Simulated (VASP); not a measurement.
# ScPt (P4mm) in VASP: a series of runs, part 2 of 2

VASP 6.6.1. The steps go on from the part before.

## (3) Single point, r2SCAN

POSCAR

```
ScPt
1.0
    3.2700000000      0.0000000000      0.0000000000
    0.0000000000      3.2700000000      0.0000000000
    0.0000000000      0.0000000000      3.2700000000
Sc Pt
1 1
Direct
    0.4847094801      0.5000000000      0.5000000000
    0.0000000000      0.0000000000      0.0000000000
```

INCAR.step1

```
SYSTEM = ScPt
PREC = Accurate ; ENCUT = 520
ISMEAR = 0 ; SIGMA = 0.15
LREAL = .False. ; LASPH = .True.
NELM = 100 ; NBANDS = 18
GGA = PE ; ALGO = Normal
EDIFF = 1E-4 ; LWAVE = .True.
LCHARG = .False.
```

INCAR.step2

```
SYSTEM = ScPt
PREC = Accurate ; ENCUT = 520
EDIFF = 1E-6 ; ISMEAR = 0
SIGMA = 0.15 ; LREAL = .False.
LASPH = .True. ; NELM = 100
ALGO = Normal ; ISIF = 2
LWAVE = .False. ; LCHARG = .False.
METAGGA = R2SCAN ; LMIXTAU = .True.
NBANDS = 18 ; ISTART = 1
```

KPOINTS

```
Automatic mesh
0
Gamma
  14 14 14
  0 0 0
```

Potentials or basis: VASP PAW PBE potentials, release 64 (Sc_sv, Pt).

Started as:

```bash
$ cat potpaw_PBE.64/Sc_sv/POTCAR potpaw_PBE.64/Pt/POTCAR > POTCAR
$ cp INCAR.step1 INCAR
$ mpirun -np 1 vasp_std > vasp.out
$ cp INCAR.step2 INCAR
$ mpirun -np 1 vasp_std > vasp.out
```

OUTCAR:

```text
SYSTEM = ScPt
   PREC = Accurate
   ENCUT = 520
   EDIFF = 1E-6
   ISMEAR = 0
   LREAL = .False.
   LASPH = .True.
   NELM = 100
   ISIF = 2
   METAGGA = R2SCAN
   ISTART = 1

 ion  position               nearest neighbor table
   1  0.485  0.500  0.500-   2 2.80   2 2.80   2 2.80   2 2.80   2 2.86   2 2.86   2 2.86   2 2.86

   2  0.000  0.000  0.000-   1 2.80   1 2.80   1 2.80   1 2.80   1 2.86   1 2.86   1 2.86   1 2.86

  LATTYP: Found a simple cubic cell.
 ALAT       =     3.2700000000

  Lattice vectors:

 A1 = (   3.2700000000,   0.0000000000,   0.0000000000)
 A2 = (   0.0000000000,   3.2700000000,   0.0000000000)
 A3 = (   0.0000000000,   0.0000000000,   3.2700000000)

Analysis of symmetry for initial positions (statically):
=====================================================================
 Subroutine PRICEL returns:
 Original cell was already a primitive cell.

 Routine SETGRP: Setting up the symmetry group for a
 simple cubic supercell.

 Subroutine GETGRP returns: Found  8 space group operations
 (whereof  8 operations were pure point group operations)
 out of a pool of 48 trial point group operations.

The static configuration has the point symmetry C_4v.

Analysis of symmetry for dynamics (positions and initial velocities):
=====================================================================
 Subroutine PRICEL returns:
 Original cell was already a primitive cell.

 Routine SETGRP: Setting up the symmetry group for a
 simple cubic supercell.

 Subroutine GETGRP returns: Found  8 space group operations
 (whereof  8 operations were pure point group operations)
 out of a pool of 48 trial point group operations.

The dynamic configuration has the point symmetry C_4v.

 Subroutine INISYM returns: Found  8 space group operations
 (whereof  8 operations are pure point group operations),
 and found     1 'primitive' translations

----------------------------------------------------------------------------------------

                                     Primitive cell

  volume of cell :      34.9658

  direct lattice vectors                    reciprocal lattice vectors
     3.270000000  0.000000000  0.000000000     0.305810398  0.000000000  0.000000000
     0.000000000  3.270000000  0.000000000     0.000000000  0.305810398  0.000000000
     0.000000000  0.000000000  3.270000000     0.000000000  0.000000000  0.305810398

  length of vectors
     3.270000000  3.270000000  3.270000000     0.305810398  0.305810398  0.305810398

  position of ions in fractional coordinates (direct lattice)
     0.484709480  0.500000000  0.500000000
     0.000000000  0.000000000  0.000000000

  ion indices of the primitive-cell ions
   primitive index   ion index
                 1           1
                 2           2

----------------------------------------------------------------------------------------

 KPOINTS: Automatic mesh

Automatic generation of k-mesh.
 Grid dimensions read from file:
 generate k-points for:   14   14   14

 Generating k-lattice:

  Cartesian coordinates                     Fractional coordinates (reciprocal lattice)
     0.021843600  0.000000000  0.000000000     0.071428571  0.000000000  0.000000000
     0.000000000  0.021843600  0.000000000     0.000000000  0.071428571  0.000000000
     0.000000000  0.000000000  0.021843600     0.000000000  0.000000000  0.071428571

  Length of vectors
     0.021843600  0.021843600  0.021843600

  Shift w.r.t. Gamma in fractional coordinates (k-lattice)
     0.000000000  0.000000000  0.000000000

 Subroutine IBZKPT returns following result:
 ===========================================

 Found    288 irreducible k-points:

 Following reciprocal coordinates:
            Coordinates               Weight
  0.000000  0.000000  0.000000      1.000000
  0.071429  0.000000  0.000000      2.000000
  0.000000  0.071429  0.000000      4.000000
  0.142857  0.000000  0.000000      2.000000
  0.000000  0.142857  0.000000      4.000000
  0.214286  0.000000  0.000000      2.000000
[... 16 lines left out ...]
  0.071429  0.000000  0.214286      8.000000
  0.285714  0.071429  0.000000      8.000000
 [... further k-points ...]
   k-points           NKPTS =    288   k-points in BZ     NKDIM =    288   number of bands    NBANDS=     18
   number of dos      NEDOS =    301   number of ions     NIONS =      2
   total plane-waves  NPLWV =  13824
   dimension x,y,z NGX =    24 NGY =   24 NGZ =   24
   dimension x,y,z NGXF=    48 NGYF=   48 NGZF=   48
   ions per type =               1   1
   NGX,Y,Z   is equivalent  to a cutoff of  12.20, 12.20, 12.20 a.u.
   NGXF,Y,Z  is equivalent  to a cutoff of  24.40, 24.40, 24.40 a.u.
 SYSTEM =  ScPt
   PREC   = accura    normal or accurate (medium, high low for compatibility)
   ISTART =      1    job   : 0-new  1-cont  2-samecut
   ICHARG =      0    charge: 1-file 2-atom 10-const
   ISPIN  =      1    spin polarized calculation?
   LNONCOLLINEAR =      F non collinear calculations
   LSORBIT =      F    spin-orbit coupling
   LASPH  =      T    aspherical Exc in radial PAW
   ENCUT  =  520.0 eV  38.22 Ry    6.18 a.u.   6.08  6.08  6.08*2*pi/ulx,y,z
   NELM   =    100;   NELMIN=  2; NELMDL=  0     # of ELM steps
   EDIFF  = 0.1E-05   stopping-criterion for ELM
   LREAL  =      F    real-space projection
   EDIFFG = 0.1E-04   stopping-criterion for IOM
   NSW    =      0    number of steps for IOM
   IBRION =     -1    ionic relax: 0-MD 1-quasi-New 2-CG
   NFREE  =      0    steps in history (QN), initial steepest desc. (CG)
   ISIF   =      2    stress and relaxation
   ISYM   =      2    0-nonsym 1-usesym 2-fastsym
   POTIM  = 0.5000    time-step for ionic-motion
   TEBEG  =    0.0;   TEEND  =   0.0 temperature during run
   PSTRESS=    0.0 pullay stress
   NELECT =      21.0000    total number of electrons
   NUPDOWN=      -1.0000    fix difference up-down
   EMIN   =  10.00;   EMAX   =-10.00  energy-range for DOS
   EFERMI =   0.00;   METHOD = LEGACY
   ISMEAR =     0;   SIGMA  =   0.15  broadening in eV -4-tet -1-fermi 0-gaus
   EFERMI_NEDOS =   21; number of points for ismear=-14 and -15
   IALGO  =     38    algorithm
   IMIX   =      4    mixing-type and parameters
     AMIX     =   0.40;   BMIX     =  1.00
     AMIX_MAG =   1.60;   BMIX_MAG =  1.00
  volume/ion in A,a.u.               =      17.48       117.98
  Fermi-wavevector in a.u.,A,eV,Ry     =   1.381233  2.610151 25.957245  1.907804
  Thomas-Fermi vector in A             =   2.506036
   LORBIT       =      0    0 simple, 1 ext, 2 COOP (PROOUT), +10 PAW based schemes
   METAGGA = R2SCAN    functional components
   LHFCALC =     F    Hartree Fock is set to
   AEXX    =    0.0000 exact exchange contribution
   IVDW    =     0    specifies the selected vdW correction
   LEPSILON=     F    determine dielectric tensor
   LRPA    =     F    only Hartree local field effects (RPA)
 non-spin polarized calculation
 Gauss-broadening in eV      SIGMA  =   0.15
  energy-cutoff  :      520.00
  volume of cell :       34.97
 maximum number of plane-waves:       968
   NGX = 13   NGY = 13   NGZ = 13

 number of electron      20.9999995 magnetization

 Free energy of the ion-electron system (eV)
  ---------------------------------------------------
  ext. energy  EPLUGINS =         0.00000000
  ---------------------------------------------------
  free energy    TOTEN  =       -65.49783186 eV

  energy without entropy =      -65.48719659  energy(sigma->0) =      -65.49251423

 E-fermi :   8.0250     XC(G=0): -12.9111

 val. band max:        7.9754501862   @ k =   0.4286   0.4286   0.2857
 cond. band min:       8.0362624614   @ k =   0.4286   0.0000   0.5000
 fundamental gap:      0.0608122753
 Fermi energy:         8.0250451421

 k-point     1 :       0.0000    0.0000    0.0000
  band No.  band energies     occupation
      1     -43.9745      2.00000
      2     -21.5337      2.00000
      3     -21.5328      2.00000
      4     -21.5328      2.00000
      5      -0.5100      2.00000
      6       2.5396      2.00000
[... 10 lines left out ...]
     17      15.6465      0.00000
     18      15.6734      0.00000
[... 463 lines left out ...]
 k-point    24 :       0.2857    0.0714    0.0000
  band No.  band energies     occupation
      1     -43.9598      2.00000
      2     -21.6802      2.00000
      3     -21.5361      2.00000
      4     -21.5242      2.00000
      5       0.9539      2.00000
      6       3.0489      2.00000
[... 10 lines left out ...]
     17      18.5565      0.00000
     18      19.2727      0.00000

 [... further k-points ...]

------------------------ aborting loop because EDIFF is reached ----------------------------------------

  FORCE on cell =-STRESS in cart. coord.  units (eV):
  Direction    XX          YY          ZZ          XY          YZ          ZX
  --------------------------------------------------------------------------------------
  -------------------------------------------------------------------------------------
  Total        0.6165206      0.6248664      0.6248664      0.0000000      0.0000000      0.0000000
  in kB       28.2497679     28.6321853     28.6321853      0.0000000      0.0000000      0.0000000
  external PRESSURE =      28.5047128 kB  Pullay stress =       0.0000000 kB

 VOLUME and BASIS-vectors are now :
 -----------------------------------------------------------------------------
  energy-cutoff  :      520.00
  volume of cell :       34.97
      direct lattice vectors                 reciprocal lattice vectors
     3.270000000  0.000000000  0.000000000     0.305810398  0.000000000  0.000000000
     0.000000000  3.270000000  0.000000000     0.000000000  0.305810398  0.000000000
     0.000000000  0.000000000  3.270000000     0.000000000  0.000000000  0.305810398

 POSITION                                       TOTAL-FORCE (eV/Angst)
 -----------------------------------------------------------------------------------
      1.58500      1.63500      1.63500         0.197658     -0.000000      0.000000
      0.00000      0.00000      0.00000        -0.197658      0.000000     -0.000000
 -----------------------------------------------------------------------------------
    total drift:                                0.003870     -0.000000      0.000001

  FREE ENERGIE OF THE ION-ELECTRON SYSTEM (eV)
  ---------------------------------------------------
  free  energy   TOTEN  =       -65.4978318587 eV

  energy  without entropy=      -65.4871965945  energy(sigma->0) =      -65.49251423
```

Run time: 7.8 min. Hardware: 1 thread of Intel Xeon 8259CL, shared host; peak memory 0.3 GiB.

Results:

| Property | Result |
| --- | --- |
| Free energy | -65.4978 eV |
| Pressure | 2.9 GPa |
| Largest force | 0.198 eV/Å |
| Band gap on the k mesh | zero (an odd number of electrons rules out a gap without spin polarisation) |

Forces in eV/Å, atoms in the order of the input:
```
Sc   0.198  0.000  0.000
Pt  -0.198  0.000  0.000
```

Caveat: the cell differs from its parent crystal (all Sc atoms moved +0.050 Å, as atom 1 towards its neighbour atom 1 (Sc) at 3.270 Å); the PAW data sets were made with another functional, which shifts forces and pressure a little; spin-orbit coupling is left out, which moves the levels of the heavy elements.

The gap in the log of VASP goes by the Fermi energy; the results here count the filled bands.